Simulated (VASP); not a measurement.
# HfOs (Pm-3m) in VASP: a series of runs, part 2 of 2

VASP 6.6.1.

### Step 5. Single point, r2SCAN

This run uses another cell than the first one, of 17.75 Å³/atom.

The input, POSCAR:

```
HfOs
1.0
    3.2865924500      0.0000000000      0.0000000000
    0.0000000000      3.2865924500      0.0000000000
    0.0000000000      0.0000000000      3.2865924500
Hf Os
1 1
Direct
    0.0000000000      0.0000000000      0.0000000000
    0.5000000000      0.5000000000      0.5000000000
```

The input, INCAR.step1:

```
SYSTEM = HfOs
PREC = Accurate
ENCUT = 520
ISMEAR = -1
SIGMA = 0.1
LREAL = .False.
LASPH = .True.
NELM = 80
NBANDS = 16
GGA = PE
ALGO = Normal
EDIFF = 1E-4
LWAVE = .True.
LCHARG = .False.
```

The input, INCAR.step2:

```
SYSTEM = HfOs
PREC = Accurate
ENCUT = 520
EDIFF = 1E-6
ISMEAR = -1
SIGMA = 0.1
LREAL = .False.
LASPH = .True.
NELM = 80
ALGO = Normal
ISIF = 2
LWAVE = .False.
LCHARG = .False.
METAGGA = R2SCAN
LMIXTAU = .True.
NBANDS = 16
ISTART = 1
```

The input, KPOINTS:

```
regular mesh
0
Gamma
  10 10 10
  0 0 0
```

Potentials or basis: VASP PAW PBE potentials, release 64 (Hf_pv, Os).

Run with:

```console
$ cat potpaw_PBE.64/Hf_pv/POTCAR potpaw_PBE.64/Os/POTCAR > POTCAR
$ cp INCAR.step1 INCAR
$ mpirun -np 1 vasp_std > vasp.out
$ cp INCAR.step2 INCAR
$ mpirun -np 1 vasp_std > vasp.out
```

OUTCAR:

```text
SYSTEM = HfOs
   PREC = Accurate
   ENCUT = 520
   EDIFF = 1E-6
   ISMEAR = -1
   LREAL = .False.
   LASPH = .True.
   NELM = 80
   ISIF = 2
   METAGGA = R2SCAN
   ISTART = 1

 ion  position               nearest neighbor table
   1  0.000  0.000  0.000-   2 2.85   2 2.85   2 2.85   2 2.85   2 2.85   2 2.85   2 2.85   2 2.85

   2  0.500  0.500  0.500-   1 2.85   1 2.85   1 2.85   1 2.85   1 2.85   1 2.85   1 2.85   1 2.85

  LATTYP: Found a simple cubic cell.
 ALAT       =     3.2865924500

  Lattice vectors:

 A1 = (   3.2865924500,   0.0000000000,   0.0000000000)
 A2 = (   0.0000000000,   3.2865924500,   0.0000000000)
 A3 = (   0.0000000000,   0.0000000000,   3.2865924500)

Analysis of symmetry for initial positions (statically):
=====================================================================
 Subroutine PRICEL returns:
 Original cell was already a primitive cell.

 Routine SETGRP: Setting up the symmetry group for a
 simple cubic supercell.

 Subroutine GETGRP returns: Found 48 space group operations
 (whereof 48 operations were pure point group operations)
 out of a pool of 48 trial point group operations.

The static configuration has the point symmetry O_h .

Analysis of symmetry for dynamics (positions and initial velocities):
=====================================================================
 Subroutine PRICEL returns:
 Original cell was already a primitive cell.

 Routine SETGRP: Setting up the symmetry group for a
 simple cubic supercell.

 Subroutine GETGRP returns: Found 48 space group operations
 (whereof 48 operations were pure point group operations)
 out of a pool of 48 trial point group operations.

The dynamic configuration has the point symmetry O_h .

 Subroutine INISYM returns: Found 48 space group operations
 (whereof 48 operations are pure point group operations),
 and found     1 'primitive' translations

----------------------------------------------------------------------------------------

                                     Primitive cell

  volume of cell :      35.5008

  direct lattice vectors                    reciprocal lattice vectors
     3.286592450  0.000000000  0.000000000     0.304266506  0.000000000  0.000000000
     0.000000000  3.286592450  0.000000000     0.000000000  0.304266506  0.000000000
     0.000000000  0.000000000  3.286592450     0.000000000  0.000000000  0.304266506

  length of vectors
     3.286592450  3.286592450  3.286592450     0.304266506  0.304266506  0.304266506

  position of ions in fractional coordinates (direct lattice)
     0.000000000  0.000000000  0.000000000
     0.500000000  0.500000000  0.500000000

  ion indices of the primitive-cell ions
   primitive index   ion index
                 1           1
                 2           2

----------------------------------------------------------------------------------------

 KPOINTS: regular mesh

Automatic generation of k-mesh.
 Grid dimensions read from file:
 generate k-points for:   10   10   10

 Generating k-lattice:

  Cartesian coordinates                     Fractional coordinates (reciprocal lattice)
     0.030426651  0.000000000  0.000000000     0.100000000  0.000000000  0.000000000
     0.000000000  0.030426651  0.000000000     0.000000000  0.100000000  0.000000000
     0.000000000  0.000000000  0.030426651     0.000000000  0.000000000  0.100000000

  Length of vectors
     0.030426651  0.030426651  0.030426651

  Shift w.r.t. Gamma in fractional coordinates (k-lattice)
     0.000000000  0.000000000  0.000000000

 Subroutine IBZKPT returns following result:
 ===========================================

 Found     56 irreducible k-points:

 Following reciprocal coordinates:
            Coordinates               Weight
  0.000000  0.000000  0.000000      1.000000
  0.100000  0.000000  0.000000      6.000000
  0.200000  0.000000  0.000000      6.000000
  0.300000  0.000000  0.000000      6.000000
  0.400000  0.000000  0.000000      6.000000
  0.500000  0.000000  0.000000      3.000000
[... 16 lines left out ...]
  0.200000  0.100000  0.100000     24.000000
  0.300000  0.100000  0.100000     24.000000
 [... further k-points ...]
   k-points           NKPTS =     56   k-points in BZ     NKDIM =     56   number of bands    NBANDS=     16
   number of dos      NEDOS =    301   number of ions     NIONS =      2
   total plane-waves  NPLWV =  13824
   dimension x,y,z NGX =    24 NGY =   24 NGZ =   24
   dimension x,y,z NGXF=    48 NGYF=   48 NGZF=   48
   ions per type =               1   1
   NGX,Y,Z   is equivalent  to a cutoff of  12.14, 12.14, 12.14 a.u.
   NGXF,Y,Z  is equivalent  to a cutoff of  24.28, 24.28, 24.28 a.u.
 SYSTEM =  HfOs
   PREC   = accura    normal or accurate (medium, high low for compatibility)
   ISTART =      1    job   : 0-new  1-cont  2-samecut
   ICHARG =      0    charge: 1-file 2-atom 10-const
   ISPIN  =      1    spin polarized calculation?
   LNONCOLLINEAR =      F non collinear calculations
   LSORBIT =      F    spin-orbit coupling
   LASPH  =      T    aspherical Exc in radial PAW
   ENCUT  =  520.0 eV  38.22 Ry    6.18 a.u.   6.11  6.11  6.11*2*pi/ulx,y,z
   NELM   =     80;   NELMIN=  2; NELMDL=  0     # of ELM steps
   EDIFF  = 0.1E-05   stopping-criterion for ELM
   LREAL  =      F    real-space projection
   EDIFFG = 0.1E-04   stopping-criterion for IOM
   NSW    =      0    number of steps for IOM
[... 5 lines left out ...]
   TEBEG  =    0.0;   TEEND  =   0.0 temperature during run
   PSTRESS=    0.0 pullay stress
   NELECT =      18.0000    total number of electrons
   NUPDOWN=      -1.0000    fix difference up-down
   EMIN   =  10.00;   EMAX   =-10.00  energy-range for DOS
   EFERMI =   0.00;   METHOD = LEGACY
   ISMEAR =    -1;   SIGMA  =   0.10  broadening in eV -4-tet -1-fermi 0-gaus
   EFERMI_NEDOS =   21; number of points for ismear=-14 and -15
   IALGO  =     38    algorithm
   IMIX   =      4    mixing-type and parameters
     AMIX     =   0.40;   BMIX     =  1.00
     AMIX_MAG =   1.60;   BMIX_MAG =  1.00
  volume/ion in A,a.u.               =      17.75       119.79
  Fermi-wavevector in a.u.,A,eV,Ry     =   1.305429  2.466902 23.186287  1.704144
  Thomas-Fermi vector in A             =   2.436298
   LORBIT       =      0    0 simple, 1 ext, 2 COOP (PROOUT), +10 PAW based schemes
   METAGGA = R2SCAN    functional components
   LHFCALC =     F    Hartree Fock is set to
   AEXX    =    0.0000 exact exchange contribution
   IVDW    =     0    specifies the selected vdW correction
   LEPSILON=     F    determine dielectric tensor
   LRPA    =     F    only Hartree local field effects (RPA)
 non-spin polarized calculation
  energy-cutoff  :      520.00
  volume of cell :       35.50
 maximum number of plane-waves:       976
   NGX = 13   NGY = 13   NGZ = 13

 number of electron      18.0000004 magnetization

 Free energy of the ion-electron system (eV)
  ---------------------------------------------------
  ext. energy  EPLUGINS =         0.00000000
  ---------------------------------------------------
  free energy    TOTEN  =       -99.78283676 eV

  energy without entropy =      -99.77345255  energy(sigma->0) =      -99.77814465

 E-fermi :   6.6120     XC(G=0): -13.5853

 val. band max:        6.4414584860   @ k =   0.5000   0.1000   0.0000
 cond. band min:       6.6384153662   @ k =   0.5000   0.4000   0.0000
 fundamental gap:      0.1969568802
 Fermi energy:         6.6120288038

 k-point     1 :       0.0000    0.0000    0.0000
  band No.  band energies     occupation
      1     -25.1307      2.00000
      2     -25.1307      2.00000
      3     -25.1307      2.00000
      4      -2.6726      2.00000
      5       1.4022      2.00000
      6       1.4022      2.00000
[... 8 lines left out ...]
     15      14.5537      0.00000
     16      14.5537      0.00000
[... 419 lines left out ...]
 k-point    24 :       0.3000    0.1000    0.1000
  band No.  band energies     occupation
      1     -25.3515      2.00000
      2     -25.1483      2.00000
      3     -25.1480      2.00000
      4      -0.4933      2.00000
      5       2.4751      2.00000
      6       2.5659      2.00000
[... 8 lines left out ...]
     15      13.2793      0.00000
     16      18.3065      0.00000

 [... further k-points ...]

------------------------ aborting loop because EDIFF is reached ----------------------------------------

  FORCE on cell =-STRESS in cart. coord.  units (eV):
  Direction    XX          YY          ZZ          XY          YZ          ZX
  --------------------------------------------------------------------------------------
  -------------------------------------------------------------------------------------
  Total       -2.1640840     -2.1640840     -2.1640840      0.0000000      0.0000000      0.0000000
  in kB      -97.6668382    -97.6668382    -97.6668382      0.0000000      0.0000000      0.0000000
  external PRESSURE =     -97.6668382 kB  Pullay stress =       0.0000000 kB

 VOLUME and BASIS-vectors are now :
 -----------------------------------------------------------------------------
  energy-cutoff  :      520.00
  volume of cell :       35.50
      direct lattice vectors                 reciprocal lattice vectors
     3.286592450  0.000000000  0.000000000     0.304266506  0.000000000  0.000000000
     0.000000000  3.286592450  0.000000000     0.000000000  0.304266506  0.000000000
     0.000000000  0.000000000  3.286592450     0.000000000  0.000000000  0.304266506

 POSITION                                       TOTAL-FORCE (eV/Angst)
 -----------------------------------------------------------------------------------
      0.00000      0.00000      0.00000         0.000000      0.000000      0.000000
      1.64330      1.64330      1.64330         0.000000      0.000000      0.000000
 -----------------------------------------------------------------------------------
    total drift:                                0.000000      0.000000     -0.000000

  FREE ENERGIE OF THE ION-ELECTRON SYSTEM (eV)
  ---------------------------------------------------
  free  energy   TOTEN  =       -99.7828367568 eV

  energy  without entropy=      -99.7734525465  energy(sigma->0) =      -99.77814465
```

It took 65 s on 1 thread of Intel Xeon 8259CL, shared host; peak memory 0.17 GiB.

Results:

```yaml
Free_energy: -99.7828 eV
Pressure: -9.8 GPa
Band_gap_on_the_k_mesh: zero (bands 9 and 10 overlap by 1.23 eV)
```

Caveat: the cell stands under tension; the PAW data sets were made with another functional, which shifts forces and pressure a little; spin-orbit coupling is left out, which moves the levels of the heavy elements.

### Step 6. Single point, r2SCAN

This run uses another cell than the first one, of 18.09 Å³/atom.

The input, POSCAR:

```
HfOs
1.0
    3.3075267200      0.0000000000      0.0000000000
    0.0000000000      3.3075267200      0.0000000000
    0.0000000000      0.0000000000      3.3075267200
Hf Os
1 1
Direct
    0.0000000000      0.0000000000      0.0000000000
    0.5000000000      0.5000000000      0.5000000000
```

The input, INCAR.step1:

```
SYSTEM = HfOs
PREC = Accurate
ENCUT = 520
ISMEAR = -1
SIGMA = 0.1
LREAL = .FALSE.
LASPH = .TRUE.
NELM = 100
NBANDS = 16
GGA = PE
ALGO = Normal
EDIFF = 1E-4
LWAVE = .TRUE.
LCHARG = .FALSE.
```

The input, INCAR.step2:

```
SYSTEM = HfOs
PREC = Accurate
ENCUT = 520
EDIFF = 1E-6
ISMEAR = -1
SIGMA = 0.1
LREAL = .FALSE.
LASPH = .TRUE.
NELM = 100
ALGO = Normal
ISIF = 2
LWAVE = .FALSE.
LCHARG = .FALSE.
METAGGA = R2SCAN
LMIXTAU = .TRUE.
NBANDS = 16
ISTART = 1
```

The input, KPOINTS:

```
regular mesh
0
G
  10 10 10
  0 0 0
```

Potentials or basis: VASP PAW PBE potentials, release 64 (Hf_pv, Os).

Run with:

```console
$ cat potpaw_PBE.64/Hf_pv/POTCAR potpaw_PBE.64/Os/POTCAR > POTCAR
$ cp INCAR.step1 INCAR
$ mpirun -np 1 vasp_std > vasp.out
$ cp INCAR.step2 INCAR
$ mpirun -np 1 vasp_std > vasp.out
```

OUTCAR:

```text
SYSTEM = HfOs
   PREC = Accurate
   ENCUT = 520
   EDIFF = 1E-6
   ISMEAR = -1
   LREAL = .FALSE.
   LASPH = .TRUE.
   NELM = 100
   ISIF = 2
   METAGGA = R2SCAN
   ISTART = 1

 ion  position               nearest neighbor table
   1  0.000  0.000  0.000-   2 2.86   2 2.86   2 2.86   2 2.86   2 2.86   2 2.86   2 2.86   2 2.86

   2  0.500  0.500  0.500-   1 2.86   1 2.86   1 2.86   1 2.86   1 2.86   1 2.86   1 2.86   1 2.86

  LATTYP: Found a simple cubic cell.
 ALAT       =     3.3075267200

[... 644 lines left out ...]

------------------------ aborting loop because EDIFF is reached ----------------------------------------

  FORCE on cell =-STRESS in cart. coord.  units (eV):
  Direction    XX          YY          ZZ          XY          YZ          ZX
  --------------------------------------------------------------------------------------
  -------------------------------------------------------------------------------------
  Total       -3.0269443     -3.0269443     -3.0269443      0.0000000      0.0000000     -0.0000000
  in kB     -134.0308959   -134.0308959   -134.0308959      0.0000000      0.0000000     -0.0000000
  external PRESSURE =    -134.0308959 kB  Pullay stress =       0.0000000 kB

 VOLUME and BASIS-vectors are now :
 -----------------------------------------------------------------------------
  energy-cutoff  :      520.00
  volume of cell :       36.18
      direct lattice vectors                 reciprocal lattice vectors
     3.307526720  0.000000000  0.000000000     0.302340717  0.000000000  0.000000000
     0.000000000  3.307526720  0.000000000     0.000000000  0.302340717  0.000000000
     0.000000000  0.000000000  3.307526720     0.000000000  0.000000000  0.302340717

 POSITION                                       TOTAL-FORCE (eV/Angst)
 -----------------------------------------------------------------------------------
      0.00000      0.00000      0.00000         0.000000      0.000000      0.000000
      1.65376      1.65376      1.65376         0.000000      0.000000      0.000000
 -----------------------------------------------------------------------------------
    total drift:                               -0.000000      0.000000      0.000000

  FREE ENERGIE OF THE ION-ELECTRON SYSTEM (eV)
  ---------------------------------------------------
  free  energy   TOTEN  =       -99.7339033391 eV

  energy  without entropy=      -99.7246705177  energy(sigma->0) =      -99.72928693
```

OUTCAR.step1:

```text
SYSTEM = HfOs
   PREC = Accurate
   ENCUT = 520
   ISMEAR = -1
   LREAL = .FALSE.
   LASPH = .TRUE.
[... 678 lines left out ...]
      0.00000      0.00000      0.00000         0.000000      0.000000      0.000000
      1.65376      1.65376      1.65376         0.000000      0.000000      0.000000
 -----------------------------------------------------------------------------------
    total drift:                               -0.000000      0.000000      0.000000

  FREE ENERGIE OF THE ION-ELECTRON SYSTEM (eV)
  ---------------------------------------------------
  free  energy   TOTEN  =       -22.5384949453 eV

  energy  without entropy=      -22.5259624785  energy(sigma->0) =      -22.53222871
```

Run time: 2.2 min. Hardware: 1 thread of Intel Xeon 8259CL, shared host; peak memory 0.19 GiB.

What came out:

```
Free energy            : -99.7339 eV
Pressure               : -13.4 GPa
Band gap on the k mesh : zero (bands 9 and 10 overlap by 1.12 eV)
```

Caveat: the cell stands under tension; the PAW data sets were made with another functional, which shifts forces and pressure a little; spin-orbit coupling is left out, which moves the levels of the heavy elements.

### Step 7. The runs side by side

| cell | gap on the mesh (eV) | pressure (GPa) |
| --- | --- | --- |
| a = 3.244 Å, 2 atoms | none | -1.2 |
| a = 3.265 Å, 2 atoms | none | -5.7 |
| a = 3.287 Å, 2 atoms | none | -9.8 |
| a = 3.308 Å, 2 atoms | none | -13.4 |

Alike in all rows: task single point; level r2SCAN; potentials or basis VASP PAW PBE potentials, release 64 (Hf_pv, Os); no spin polarisation; k mesh 10 × 10 × 10; cutoff (eV) 520; smearing fermi-dirac 0.1 eV.

Caveats: the PAW data sets were made with another functional, which shifts forces and pressure a little; spin-orbit coupling is left out, which moves the levels of the heavy elements; the cell stands under tension (at least some runs).

Absolute energies hang on the potentials; compare differences alone.

The gap in the log of VASP goes by the Fermi energy; the results here count the filled bands.